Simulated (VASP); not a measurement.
# Li3Ga2 (R-3m) in VASP: notebook

Li3Ga2 is run at these levels: PBEsol; tasks: single point.

Everything below comes from runs of VASP 6.6.1. Logs are shortened: lines on timing, memory, paths and dates and some standing lists are left out, and cuts for length are marked.

## Step 1: The cell of the first run

Symmetry: R-3m, No. 166, trigonal system. Conventional cell: a = 4.145 Å, b = 4.145 Å, c = 13.000 Å, α = 90.00°, β = 90.00°, γ = 120.00°. Within 3.3 Å of Li (site symmetry 3m) lie 7 Li at 2.51 to 3.01 Å and 7 Ga at 2.52 to 2.94 Å. Within 3.4 Å of Li (site symmetry -3m) lie 6 Li at 2.56 Å and 8 Ga at 2.62 to 2.94 Å. Ga (site symmetry 3m) has 11 Li at 2.52 to 2.94 Å and 3 Ga at 2.56 Å within 3.3 Å.

## Step 2: Single point, PBEsol (12.89 Å³/atom)

INCAR

```
SYSTEM = Li3Ga2
PREC     = Accurate       ! precision mode
ENCUT    = 520            ! plane-wave cutoff, eV
EDIFF    = 1E-6           ! SCF threshold, eV
ISMEAR   = 0              ! smearing method
SIGMA    = 0.1            ! smearing width, eV
LREAL    = .False.        ! projectors in reciprocal space
LASPH    = .True.         ! aspherical terms in the spheres
NELM     = 100            ! most SCF steps
ALGO     = Fast           ! electronic algorithm
ISIF     = 2              ! what is computed and relaxed
LWAVE    = .False.        ! write WAVECAR
LCHARG   = .True.         ! write CHGCAR
GGA      = PS             ! functional
LELF     = .True.         ! ELF
LVHAR    = .True.       
NBANDS   = 26             ! bands
```

KPOINTS

```
Automatic mesh
0
Gamma
  12 12 12
  0 0 0
```

POSCAR

```
Li3Ga2
1.0
    2.0723931138      1.1964967221      4.3334644395
   -2.0723931138      1.1964967221      4.3334644395
    0.0000000000     -2.3929934442      4.3334644395
Li Ga
3 2
Direct
    0.4035817663      0.4035817663      0.4035817663
    0.5964182337      0.5964182337      0.5964182337
    0.0000000000      0.0000000000      0.0000000000
    0.7984586607      0.7984586607      0.7984586607
    0.2015413393      0.2015413393      0.2015413393
```

Potentials or basis: VASP PAW PBE potentials, release 64 (Li_sv, Ga_d).

Started as:

```sh
$ cat potpaw_PBE.64/Li_sv/POTCAR potpaw_PBE.64/Ga_d/POTCAR > POTCAR
$ mpirun -np 1 vasp_std > vasp.out
```

OUTCAR:

```text
SYSTEM = Li3Ga2
   PREC = Accurate
   ENCUT = 520
   EDIFF = 1E-6
   ISMEAR = 0
   LREAL = .False.
   LASPH = .True.
   NELM = 100
   ISIF = 2
   GGA = PS

 ion  position               nearest neighbor table
   1  0.404  0.404  0.404-   2 2.51   4 2.52   4 2.52   4 2.52   3 2.56   3 2.56   3 2.56   5 2.63

   2  0.596  0.596  0.596-   1 2.51   5 2.52   5 2.52   5 2.52   3 2.56   3 2.56   3 2.56   4 2.63

   3  0.000  0.000  0.000-   2 2.56   1 2.56   2 2.56   2 2.56   1 2.56   1 2.56   5 2.62   4 2.62

   4  0.798  0.798  0.798-   1 2.52   1 2.52   1 2.52   5 2.56   5 2.56   5 2.56   3 2.62   2 2.63

   5  0.202  0.202  0.202-   2 2.52   2 2.52   2 2.52   4 2.56   4 2.56   4 2.56   3 2.62   1 2.63

  LATTYP: Found a trigonal (rhomboedric) cell.
 ALAT       =     4.9502860193
 COS(alpha) =     0.6494792827

  Lattice vectors:

 A1 = (   2.0723931138,   1.1964967221,   4.3334644395)
 A2 = (  -2.0723931138,   1.1964967221,   4.3334644395)
 A3 = (   0.0000000000,  -2.3929934442,   4.3334644395)

Analysis of symmetry for initial positions (statically):
=====================================================================
 Subroutine PRICEL returns:
 Original cell was already a primitive cell.

 Routine SETGRP: Setting up the symmetry group for a
 trigonal (rhombohedral) supercell.

 Subroutine GETGRP returns: Found 12 space group operations
 (whereof 12 operations were pure point group operations)
 out of a pool of 12 trial point group operations.

The static configuration has the point symmetry D_3d.

Analysis of symmetry for dynamics (positions and initial velocities):
=====================================================================
 Subroutine PRICEL returns:
 Original cell was already a primitive cell.

 Routine SETGRP: Setting up the symmetry group for a
 trigonal (rhombohedral) supercell.

 Subroutine GETGRP returns: Found 12 space group operations
 (whereof 12 operations were pure point group operations)
 out of a pool of 12 trial point group operations.

The dynamic configuration has the point symmetry D_3d.

 Subroutine INISYM returns: Found 12 space group operations
 (whereof 12 operations are pure point group operations),
 and found     1 'primitive' translations

----------------------------------------------------------------------------------------

                                     Primitive cell

  volume of cell :      64.4719

  direct lattice vectors                    reciprocal lattice vectors
     2.072393114  1.196496722  4.333464440     0.241266967  0.139295548  0.076920750
    -2.072393114  1.196496722  4.333464440    -0.241266967  0.139295548  0.076920750
     0.000000000 -2.392993444  4.333464440     0.000000000 -0.278591096  0.076920750

  length of vectors
     4.950286019  4.950286019  4.950286019     0.289015226  0.289015226  0.289015226

  position of ions in fractional coordinates (direct lattice)
     0.403581766  0.403581766  0.403581766
     0.596418234  0.596418234  0.596418234
     0.000000000  0.000000000  0.000000000
     0.798458661  0.798458661  0.798458661
     0.201541339  0.201541339  0.201541339

  ion indices of the primitive-cell ions
   primitive index   ion index
                 1           1
                 2           2
                 3           3
                 4           4
                 5           5

----------------------------------------------------------------------------------------

 KPOINTS: Automatic mesh

Automatic generation of k-mesh.
 Grid dimensions read from file:
 generate k-points for:   12   12   12

 Generating k-lattice:

  Cartesian coordinates                     Fractional coordinates (reciprocal lattice)
     0.020105581  0.011607962  0.006410062     0.083333333 -0.000000000 -0.000000000
    -0.020105581  0.011607962  0.006410062    -0.000000000  0.083333333 -0.000000000
     0.000000000 -0.023215925  0.006410062    -0.000000000 -0.000000000  0.083333333

  Length of vectors
     0.024084602  0.024084602  0.024084602

  Shift w.r.t. Gamma in fractional coordinates (k-lattice)
     0.000000000  0.000000000  0.000000000

 Subroutine IBZKPT returns following result:
 ===========================================

 Found    189 irreducible k-points:

 Following reciprocal coordinates:
            Coordinates               Weight
  0.000000  0.000000  0.000000      1.000000
  0.083333  0.000000 -0.000000      6.000000
  0.166667  0.000000  0.000000      6.000000
  0.250000  0.000000 -0.000000      6.000000
  0.333333 -0.000000 -0.000000      6.000000
  0.416667  0.000000 -0.000000      6.000000
[... 16 lines left out ...]
  0.500000  0.166667 -0.000000     12.000000
 -0.416667  0.166667  0.000000     12.000000
 [... further k-points ...]
   k-points           NKPTS =    189   k-points in BZ     NKDIM =    189   number of bands    NBANDS=     26
   number of dos      NEDOS =    301   number of ions     NIONS =      5
   total plane-waves  NPLWV =  64000
   dimension x,y,z NGX =    40 NGY =   40 NGZ =   40
   dimension x,y,z NGXF=    80 NGYF=   80 NGZF=   80
   ions per type =               3   2
   NGX,Y,Z   is equivalent  to a cutoff of  13.43, 13.43, 13.43 a.u.
   NGXF,Y,Z  is equivalent  to a cutoff of  26.87, 26.87, 26.87 a.u.
 SYSTEM =  Li3Ga2
   PREC   = accura    normal or accurate (medium, high low for compatibility)
   ISTART =      0    job   : 0-new  1-cont  2-samecut
   ICHARG =      2    charge: 1-file 2-atom 10-const
   ISPIN  =      1    spin polarized calculation?
   LNONCOLLINEAR =      F non collinear calculations
   LSORBIT =      F    spin-orbit coupling
   LASPH  =      T    aspherical Exc in radial PAW
   ENCUT  =  520.0 eV  38.22 Ry    6.18 a.u.   9.20  9.20  9.20*2*pi/ulx,y,z
   NELM   =    100;   NELMIN=  2; NELMDL= -5     # of ELM steps
   EDIFF  = 0.1E-05   stopping-criterion for ELM
   LREAL  =      F    real-space projection
   EDIFFG = 0.1E-04   stopping-criterion for IOM
   NSW    =      0    number of steps for IOM
   IBRION =     -1    ionic relax: 0-MD 1-quasi-New 2-CG
   NFREE  =      0    steps in history (QN), initial steepest desc. (CG)
   ISIF   =      2    stress and relaxation
   ISYM   =      2    0-nonsym 1-usesym 2-fastsym
   POTIM  = 0.5000    time-step for ionic-motion
   TEBEG  =    0.0;   TEEND  =   0.0 temperature during run
   PSTRESS=    0.0 pullay stress
   NELECT =      35.0000    total number of electrons
   NUPDOWN=      -1.0000    fix difference up-down
   EMIN   =  10.00;   EMAX   =-10.00  energy-range for DOS
   EFERMI =   0.00;   METHOD = LEGACY
   ISMEAR =     0;   SIGMA  =   0.10  broadening in eV -4-tet -1-fermi 0-gaus
   EFERMI_NEDOS =   21; number of points for ismear=-14 and -15
   IALGO  =     68    algorithm
   IMIX   =      4    mixing-type and parameters
     AMIX     =   0.40;   BMIX     =  1.00
     AMIX_MAG =   1.60;   BMIX_MAG =  1.00
  volume/ion in A,a.u.               =      12.89        87.02
  Fermi-wavevector in a.u.,A,eV,Ry     =   1.335490  2.523711 24.266465  1.783535
  Thomas-Fermi vector in A             =   2.464191
   LORBIT       =      0    0 simple, 1 ext, 2 COOP (PROOUT), +10 PAW based schemes
   GGA     = PS    functional components
   LHFCALC =     F    Hartree Fock is set to
   AEXX    =    0.0000 exact exchange contribution
   IVDW    =     0    specifies the selected vdW correction
   LEPSILON=     F    determine dielectric tensor
   LRPA    =     F    only Hartree local field effects (RPA)
 non-spin polarized calculation
 RMM-DIIS sequential band-by-band and
 Gauss-broadening in eV      SIGMA  =   0.10
  energy-cutoff  :      520.00
  volume of cell :       64.47
 maximum number of plane-waves:      1762
 NGX is ok and might be reduce to    40
   NGX = 19   NGY = 19   NGZ = 19

 number of electron      34.9999999 magnetization

 Free energy of the ion-electron system (eV)
  ---------------------------------------------------
  ext. energy  EPLUGINS =         0.00000000
  ---------------------------------------------------
  free energy    TOTEN  =       -14.11804906 eV

  energy without entropy =      -14.11422509  energy(sigma->0) =      -14.11613708

 E-fermi :   4.7747     XC(G=0): -10.3297

 val. band max:        4.7602469762   @ k =   0.2500   0.1667  -0.0000
 cond. band min:       4.7756559931   @ k =   0.5000   0.5000   0.4167
 fundamental gap:      0.0154090169
 Fermi energy:         4.7747012473

 k-point     1 :       0.0000    0.0000    0.0000
  band No.  band energies     occupation
      1     -40.6997      2.00000
      2     -40.5081      2.00000
      3     -40.4789      2.00000
      4     -10.0825      2.00000
      5     -10.0825      2.00000
      6      -9.9997      2.00000
[... 18 lines left out ...]
     25      10.3439      0.00000
     26      11.4668      0.00000

 k-point     2 :       0.0833    0.0000   -0.0000
  band No.  band energies     occupation
      1     -40.6990      2.00000
      2     -40.5085      2.00000
      3     -40.4791      2.00000
      4     -10.0857      2.00000
      5     -10.0844      2.00000
      6      -9.9948      2.00000
[... 18 lines left out ...]
     25      11.3387      0.00000
     26      11.6607      0.00000

 k-point     3 :       0.1667    0.0000    0.0000
  band No.  band energies     occupation
      1     -40.6971      2.00000
      2     -40.5098      2.00000
      3     -40.4797      2.00000
      4     -10.0910      2.00000
      5     -10.0864      2.00000
      6      -9.9857      2.00000
[... 18 lines left out ...]
     25      12.2264      0.00000
     26      12.7905      0.00000

 k-point     4 :       0.2500    0.0000   -0.0000
  band No.  band energies     occupation
      1     -40.6944      2.00000
      2     -40.5115      2.00000
      3     -40.4805      2.00000
      4     -10.0934      2.00000
      5     -10.0831      2.00000
      6      -9.9805      2.00000
[... 18 lines left out ...]
     25      12.7188      0.00000
     26      14.4448      0.00000

 k-point     5 :       0.3333   -0.0000   -0.0000
  band No.  band energies     occupation
      1     -40.6916      2.00000
      2     -40.5132      2.00000
      3     -40.4812      2.00000
      4     -10.0924      2.00000
      5     -10.0721      2.00000
      6      -9.9803      2.00000
[... 18 lines left out ...]
     25      12.8642      0.00000
     26      16.2125      0.00000

 k-point     6 :       0.4167    0.0000   -0.0000
  band No.  band energies     occupation
      1     -40.6895      2.00000
      2     -40.5146      2.00000
      3     -40.4818      2.00000
      4     -10.0901      2.00000
      5     -10.0546      2.00000
      6      -9.9855      2.00000
[... 427 lines left out ...]
 k-point    21 :       0.3333    0.1667   -0.0000
  band No.  band energies     occupation
      1     -40.6929      2.00000
      2     -40.5112      2.00000
      3     -40.4819      2.00000
      4     -10.1056      2.00000
      5     -10.0671      2.00000
      6      -9.9665      2.00000
[... 18 lines left out ...]
     25      13.0338      0.00000
     26      14.2468      0.00000

 k-point    22 :       0.4167    0.1667    0.0000
  band No.  band energies     occupation
      1     -40.6906      2.00000
      2     -40.5126      2.00000
      3     -40.4828      2.00000
      4     -10.1099      2.00000
      5     -10.0513      2.00000
      6      -9.9730      2.00000
[... 18 lines left out ...]
     25      14.4154      0.00000
     26      15.4524      0.00000

 k-point    23 :       0.5000    0.1667   -0.0000
  band No.  band energies     occupation
      1     -40.6888      2.00000
      2     -40.5137      2.00000
      3     -40.4833      2.00000
      4     -10.1112      2.00000
      5     -10.0341      2.00000
      6      -9.9878      2.00000
[... 18 lines left out ...]
     25      15.0232      0.00000
     26      15.9264      0.00000

 k-point    24 :      -0.4167    0.1667    0.0000
  band No.  band energies     occupation
      1     -40.6882      2.00000
      2     -40.5142      2.00000
      3     -40.4833      2.00000
      4     -10.1114      2.00000
      5     -10.0219      2.00000
      6     -10.0004      2.00000
[... 18 lines left out ...]
     25      13.6519      0.00000
     26      16.0333      0.00000

 [... further k-points ...]

------------------------ aborting loop because EDIFF is reached ----------------------------------------

  FORCE on cell =-STRESS in cart. coord.  units (eV):
  Direction    XX          YY          ZZ          XY          YZ          ZX
  --------------------------------------------------------------------------------------
  -------------------------------------------------------------------------------------
  Total        2.7150976      2.7150976      2.7196378      0.0000000      0.0000000      0.0000000
  in kB       67.4723588     67.4723588     67.5851850      0.0000000      0.0000000      0.0000000
  external PRESSURE =      67.5099675 kB  Pullay stress =       0.0000000 kB

 VOLUME and BASIS-vectors are now :
 -----------------------------------------------------------------------------
  energy-cutoff  :      520.00
  volume of cell :       64.47
      direct lattice vectors                 reciprocal lattice vectors
     2.072393114  1.196496722  4.333464440     0.241266967  0.139295548  0.076920750
    -2.072393114  1.196496722  4.333464440    -0.241266967  0.139295548  0.076920750
     0.000000000 -2.392993444  4.333464440     0.000000000 -0.278591096  0.076920750

 POSITION                                       TOTAL-FORCE (eV/Angst)
 -----------------------------------------------------------------------------------
      0.00000      0.00000      5.24672         0.000000     -0.000000     -0.000041
      0.00000      0.00000      7.75367         0.000000     -0.000000      0.000041
      0.00000      0.00000      0.00000        -0.000000     -0.000000     -0.000000
      0.00000      0.00000     10.38028         0.000000      0.000000     -0.001408
      0.00000      0.00000      2.62012         0.000000     -0.000000      0.001408
 -----------------------------------------------------------------------------------
    total drift:                               -0.000000      0.000000     -0.000000

  FREE ENERGIE OF THE ION-ELECTRON SYSTEM (eV)
  ---------------------------------------------------
  free  energy   TOTEN  =       -14.1180490650 eV

  energy  without entropy=      -14.1142250928  energy(sigma->0) =      -14.11613708
```

Run time: 7 min. Hardware: 1 thread of Intel Xeon 6975P-C (Granite Rapids), shared host; peak memory 0.43 GiB.

What came out:

| Item | Value |
| --- | --- |
| Free energy | -14.1180 eV |
| Band gap on the k mesh | zero (an odd number of electrons rules out a gap without spin polarisation) |

Caveat: the cutoff is under 1.25 times the usual one of these potentials, so pressure, stress and relaxed cells hold a basis-set (Pulay) error; the PAW data sets were made with another functional, which shifts forces and pressure a little.

## Step 3: Single point, PBEsol (13.33 Å³/atom)

This run uses another cell than the first one, of 13.33 Å³/atom.

INCAR

```
ALGO = Fast
EDIFF = 1E-6
ENCUT = 520
GGA = PS
ISIF = 2
ISMEAR = 0
LASPH = True
LCHARG = False
LREAL = False
LWAVE = False
NBANDS = 26
NELM = 100
PREC = Accurate
SIGMA = 0.1
```

KPOINTS

```
k-points
0
Gamma
  12 12 12
```

POSCAR

```
Li3Ga2
1.0
    2.0938654970      1.2088938083      4.3897589919
   -2.0938654970      1.2088938083      4.3897589919
    0.0000000000     -2.4177876167      4.3897589919
Li Ga
3 2
Direct
    0.4035803147      0.4035803147      0.4035803147
    0.5964196853      0.5964196853      0.5964196853
    0.0000000000      0.0000000000      0.0000000000
    0.7989798948      0.7989798948      0.7989798948
    0.2010201052      0.2010201052      0.2010201052
```

Potentials or basis: VASP PAW PBE potentials, release 64 (Li_sv, Ga_d).

Started as:

```sh
$ cat potpaw_PBE.64/Li_sv/POTCAR potpaw_PBE.64/Ga_d/POTCAR > POTCAR
$ mpirun -np 1 vasp_std > vasp.out
```

It took 7 min on 1 thread of Intel Xeon 6975P-C (Granite Rapids), shared host; peak memory 0.43 GiB.

Results (log left out):

| Item | Value |
| --- | --- |
| Free energy | -14.1992 eV |
| Band gap on the k mesh | zero (an odd number of electrons rules out a gap without spin polarisation) |

Levels at points of the mesh, in eV from the Fermi level:
```tsv
k point	band 13	band 14	band 15	band 16	band 17	band 18	band 19	band 20	band 21	band 22
(0.00, 0.00, 0.00)	-14.46	-9.52	-2.12	-0.83	0.72	0.72	1.81	2.61	2.61	4.78
(0.50, 0.00, 0.00)	-14.42	-7.50	-6.17	-2.13	-1.11	1.26	1.43	1.47	2.20	4.31
(0.50, 0.50, 0.00)	-14.42	-7.46	-5.60	-2.70	-2.18	-1.76	1.55	6.06	6.28	6.77
(0.50, 0.50, 0.50)	-14.46	-9.14	-5.02	0.57	0.57	1.63	1.63	2.15	4.55	5.75
```

Caveat: the cutoff is under 1.25 times the usual one of these potentials, so pressure, stress and relaxed cells hold a basis-set (Pulay) error; the PAW data sets were made with another functional, which shifts forces and pressure a little.

(Continued in part 2 of 3.)

The gap in the log of VASP goes by the Fermi energy; the results here count the filled bands.